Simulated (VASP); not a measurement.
# ScZn (Cmmm) in VASP: single point with r2SCAN

Aim: the single point of ScZn with r2SCAN.

Program: VASP 6.6.1. These are calculated values, not measurements. Logs are shortened: lines on timing, memory, paths and dates and some standing lists are left out, and cuts for length are marked.

### 1 The cell of the first run

The structure is orthorhombic, space group Cmmm (No. 65). Conventional cell: a = 4.702 Å, b = 4.773 Å, c = 3.350 Å, α = 90.00°, β = 90.00°, γ = 90.00°. Within 3.8 Å of Sc (site symmetry mmm) lie 8 Zn at 2.89 to 2.92 Å and 6 Sc at 3.35 Å. Within 3.8 Å of Zn (site symmetry mmm) lie 8 Sc at 2.89 to 2.92 Å and 6 Zn at 3.35 Å.

### 2 Single point, r2SCAN (strain +0.0150 x Voigt [0, 0, 0, 0, 0, 1])

POSCAR

```
ScZn
1.0
    3.3500000000      0.0251250000      0.0000000000
    0.0251250000      3.3500000000      0.0000000000
    0.0000000000      0.0000000000      3.3500000000
Sc Zn
1 1
Direct
    0.0000000000      0.0000000000      0.0000000000
    0.5000000000      0.5000000000      0.5000000000
```

INCAR.step1

```
SYSTEM = ScZn
  ALGO = Normal
  EDIFF = 1E-4
  ENCUT = 520
  GGA = PE
  ISMEAR = 0
  LASPH = .TRUE.
  LCHARG = .FALSE.
  LREAL = .FALSE.
  LWAVE = .TRUE.
  NBANDS = 18
  NELM = 60
  PREC = Accurate
  SIGMA = 0.15
```

INCAR.step2

```
SYSTEM = ScZn
  ALGO = Normal
  EDIFF = 1E-6
  ENCUT = 520
  ISIF = 2
  ISMEAR = 0
  ISTART = 1
  LASPH = .TRUE.
  LCHARG = .TRUE.
  LELF = .TRUE.
  LMIXTAU = .TRUE.
  LREAL = .FALSE.
  LVHAR = .TRUE.
  LWAVE = .FALSE.
  METAGGA = R2SCAN
  NBANDS = 18
  NELM = 60
  PREC = Accurate
  SIGMA = 0.15
```

KPOINTS

```
k-points
0
G
  14 14 14
  0 0 0
```

Potentials or basis: VASP PAW PBE potentials, release 64 (Sc_sv, Zn).

On the command line:

```console
$ cat potpaw_PBE.64/Sc_sv/POTCAR potpaw_PBE.64/Zn/POTCAR > POTCAR
$ cp INCAR.step1 INCAR
$ mpirun -np 1 vasp_std > vasp.out
$ cp INCAR.step2 INCAR
$ mpirun -np 1 vasp_std > vasp.out
```

OUTCAR:

```text
SYSTEM = ScZn
   EDIFF = 1E-6
   ENCUT = 520
   ISIF = 2
   ISMEAR = 0
   ISTART = 1
   LASPH = .TRUE.
   LREAL = .FALSE.
   METAGGA = R2SCAN
   NELM = 60
   PREC = Accurate

 ion  position               nearest neighbor table
   1  0.000  0.000  0.000-   2 2.89   2 2.89   2 2.89   2 2.89   2 2.92   2 2.92   2 2.92   2 2.92

   2  0.500  0.500  0.500-   1 2.89   1 2.89   1 2.89   1 2.89   1 2.92   1 2.92   1 2.92   1 2.92

  LATTYP: Found a base centered orthorhombic cell.
 ALAT       =     4.7020833182
 B/A-ratio  =     1.0151133501
 C/A-ratio  =     0.7124501574

  Lattice vectors:

 A1 = (  -0.0251250000,  -3.3500000000,   0.0000000000)
 A2 = (   3.3500000000,   0.0251250000,   0.0000000000)
 A3 = (   0.0000000000,   0.0000000000,   3.3500000000)

Analysis of symmetry for initial positions (statically):
=====================================================================
 Subroutine PRICEL returns:
 Original cell was already a primitive cell.

 Routine SETGRP: Setting up the symmetry group for a
 base centered orthorhombic supercell.

 Subroutine GETGRP returns: Found  8 space group operations
 (whereof  8 operations were pure point group operations)
 out of a pool of  8 trial point group operations.

The static configuration has the point symmetry D_2h.

Analysis of symmetry for dynamics (positions and initial velocities):
=====================================================================
 Subroutine PRICEL returns:
 Original cell was already a primitive cell.

 Routine SETGRP: Setting up the symmetry group for a
 base centered orthorhombic supercell.

 Subroutine GETGRP returns: Found  8 space group operations
 (whereof  8 operations were pure point group operations)
 out of a pool of  8 trial point group operations.

The dynamic configuration has the point symmetry D_2h.

 Subroutine INISYM returns: Found  8 space group operations
 (whereof  8 operations are pure point group operations),
 and found     1 'primitive' translations

----------------------------------------------------------------------------------------

                                     Primitive cell

  volume of cell :      37.5933

  direct lattice vectors                    reciprocal lattice vectors
     3.350000000  0.025125000  0.000000000     0.298524255 -0.002238932  0.000000000
     0.025125000  3.350000000  0.000000000    -0.002238932  0.298524255  0.000000000
     0.000000000  0.000000000  3.350000000     0.000000000  0.000000000  0.298507463

  length of vectors
     3.350094217  3.350094217  3.350000000     0.298532651  0.298532651  0.298507463

[... 82 lines left out ...]
   EDIFFG = 0.1E-04   stopping-criterion for IOM
   NSW    =      0    number of steps for IOM
   IBRION =     -1    ionic relax: 0-MD 1-quasi-New 2-CG
   NFREE  =      0    steps in history (QN), initial steepest desc. (CG)
   ISIF   =      2    stress and relaxation
   ISYM   =      2    0-nonsym 1-usesym 2-fastsym
   POTIM  = 0.5000    time-step for ionic-motion
   TEBEG  =    0.0;   TEEND  =   0.0 temperature during run
   PSTRESS=    0.0 pullay stress
   NELECT =      23.0000    total number of electrons
   NUPDOWN=      -1.0000    fix difference up-down
   EMIN   =  10.00;   EMAX   =-10.00  energy-range for DOS
   EFERMI =   0.00;   METHOD = LEGACY
   ISMEAR =     0;   SIGMA  =   0.15  broadening in eV -4-tet -1-fermi 0-gaus
   EFERMI_NEDOS =   21; number of points for ismear=-14 and -15
   IALGO  =     38    algorithm
   IMIX   =      4    mixing-type and parameters
     AMIX     =   0.40;   BMIX     =  1.00
     AMIX_MAG =   1.60;   BMIX_MAG =  1.00
  volume/ion in A,a.u.               =      18.80       126.85
  Fermi-wavevector in a.u.,A,eV,Ry     =   1.389784  2.626312 26.279664  1.931501
  Thomas-Fermi vector in A             =   2.513782
   LORBIT       =      0    0 simple, 1 ext, 2 COOP (PROOUT), +10 PAW based schemes
   METAGGA = R2SCAN    functional components
   LHFCALC =     F    Hartree Fock is set to
   AEXX    =    0.0000 exact exchange contribution
   IVDW    =     0    specifies the selected vdW correction
   LEPSILON=     F    determine dielectric tensor
   LRPA    =     F    only Hartree local field effects (RPA)
 non-spin polarized calculation
 Gauss-broadening in eV      SIGMA  =   0.15
  energy-cutoff  :      520.00
  volume of cell :       37.59
 maximum number of plane-waves:      1036
 NGX is ok and might be reduce to    28
   NGX = 13   NGY = 13   NGZ = 13

 number of electron      22.9999992 magnetization

 Free energy of the ion-electron system (eV)
  ---------------------------------------------------
  ext. energy  EPLUGINS =         0.00000000
  ---------------------------------------------------
  free energy    TOTEN  =       -21.10867864 eV

  energy without entropy =      -21.09080026  energy(sigma->0) =      -21.09973945

 E-fermi :   3.6796     XC(G=0): -11.6983

 val. band max:        3.6766065135   @ k =   0.2857   0.0714   0.4286
 cond. band min:       3.6814645962   @ k =   0.4286   0.0714   0.2857
 fundamental gap:      0.0048580827
 Fermi energy:         3.6796239146

 k-point     1 :       0.0000    0.0000    0.0000
  band No.  band energies     occupation
      1     -48.1993      2.00000
      2     -25.7720      2.00000
      3     -25.7708      2.00000
      4     -25.7702      2.00000
      5      -4.4277      2.00000
      6      -3.8129      2.00000
[... 481 lines left out ...]
      5      -3.7487      2.00000
      6      -3.6691      2.00000
[... 10 lines left out ...]
     17      10.3013      0.00000
     18      12.1285      0.00000

 [... further k-points ...]

------------------------ aborting loop because EDIFF is reached ----------------------------------------

  FORCE on cell =-STRESS in cart. coord.  units (eV):
  Direction    XX          YY          ZZ          XY          YZ          ZX
  --------------------------------------------------------------------------------------
  -------------------------------------------------------------------------------------
  Total       -0.2387490     -0.2387490     -0.2375378     -0.2545828      0.0000000      0.0000000
  in kB      -10.1751825    -10.1751825    -10.1235611    -10.8499979      0.0000000      0.0000000
  external PRESSURE =     -10.1579754 kB  Pullay stress =       0.0000000 kB

 VOLUME and BASIS-vectors are now :
 -----------------------------------------------------------------------------
  energy-cutoff  :      520.00
  volume of cell :       37.59
      direct lattice vectors                 reciprocal lattice vectors
     3.350000000  0.025125000  0.000000000     0.298524255 -0.002238932  0.000000000
     0.025125000  3.350000000  0.000000000    -0.002238932  0.298524255  0.000000000
     0.000000000  0.000000000  3.350000000     0.000000000  0.000000000  0.298507463

 POSITION                                       TOTAL-FORCE (eV/Angst)
 -----------------------------------------------------------------------------------
      0.00000      0.00000      0.00000         0.000000      0.000000      0.000000
      1.68756      1.68756      1.67500        -0.000000      0.000000      0.000000
 -----------------------------------------------------------------------------------
    total drift:                                0.000000      0.000000      0.000000

  FREE ENERGIE OF THE ION-ELECTRON SYSTEM (eV)
  ---------------------------------------------------
  free  energy   TOTEN  =       -21.1086786410 eV

  energy  without entropy=      -21.0908002569  energy(sigma->0) =      -21.09973945
```

OSZICAR.step1:

```text
N       E                     dE             d eps       ncg     rms          rms(c)
DAV:   1     0.154083883052E+03    0.15408E+03   -0.10842E+04 16568   0.157E+03
DAV:   2    -0.312135660566E+01   -0.15721E+03   -0.15505E+03 16448   0.391E+02
DAV:   3    -0.913132375603E+01   -0.60100E+01   -0.59629E+01 22046   0.927E+01
DAV:   4    -0.921384979188E+01   -0.82526E-01   -0.82434E-01 21802   0.983E+00
DAV:   5    -0.921601817932E+01   -0.21684E-02   -0.21683E-02 22058   0.148E+00    0.670E+00
DAV:   6    -0.819261163116E+01    0.10234E+01   -0.26407E+00 21384   0.205E+01    0.211E+00
DAV:   7    -0.813347498383E+01    0.59137E-01   -0.28814E-01 21716   0.458E+00    0.904E-01
DAV:   8    -0.812651937295E+01    0.69556E-02   -0.28832E-02 21258   0.221E+00    0.475E-01
DAV:   9    -0.812424823505E+01    0.22711E-02   -0.47105E-03 23638   0.868E-01    0.656E-02
DAV:  10    -0.812419853917E+01    0.49696E-04   -0.84937E-04 21414   0.301E-01
   1 F= -.81241985E+01 E0= -.81130367E+01  d E =-.223237E-01
```

Run time: 24 min. Hardware: 1 thread of Intel Xeon 8259CL, shared host; peak memory 0.43 GiB.

Results:

```
Free energy            : -21.1087 eV
Pressure               : -1.0 GPa
Band gap on the k mesh : zero (an odd number of electrons rules out a gap without spin polarisation)
```

Levels at points of the mesh, in eV from the Fermi level:
| k point | band 8 | band 9 | band 10 | band 11 | band 12 | band 13 | band 14 | band 15 | band 16 | band 17 |
| --- | --- | --- | --- | --- | --- | --- | --- | --- | --- | --- |
| (0.00, 0.00, 0.00) | -7.17 | -7.16 | -7.15 | 0.17 | 0.17 | 3.09 | 3.10 | 3.11 | 5.60 | 5.61 |
| (0.50, 0.00, 0.00) | -7.24 | -7.14 | -4.74 | -3.86 | 0.51 | 1.33 | 1.33 | 3.14 | 4.12 | 9.91 |
| (0.50, 0.50, 0.00) | -7.28 | -7.00 | -3.74 | -0.90 | -0.72 | 0.34 | 2.25 | 2.27 | 3.84 | 5.51 |
| (0.00, 0.00, 0.50) | -7.23 | -7.14 | -4.75 | -3.86 | 0.51 | 1.28 | 1.37 | 3.13 | 4.12 | 9.91 |
| (0.50, 0.00, 0.50) | -7.29 | -7.00 | -3.74 | -0.81 | -0.81 | 0.34 | 2.26 | 2.26 | 3.84 | 5.52 |
| (0.50, 0.50, 0.50) | -7.00 | -7.00 | -1.85 | -1.82 | -1.79 | 0.90 | 3.90 | 3.91 | 5.06 | 5.17 |

Caveat: the cell differs from its parent crystal (strain +0.0150 x Voigt [0, 0, 0, 0, 0, 1]); the PAW data sets were made with another functional, which shifts forces and pressure a little.
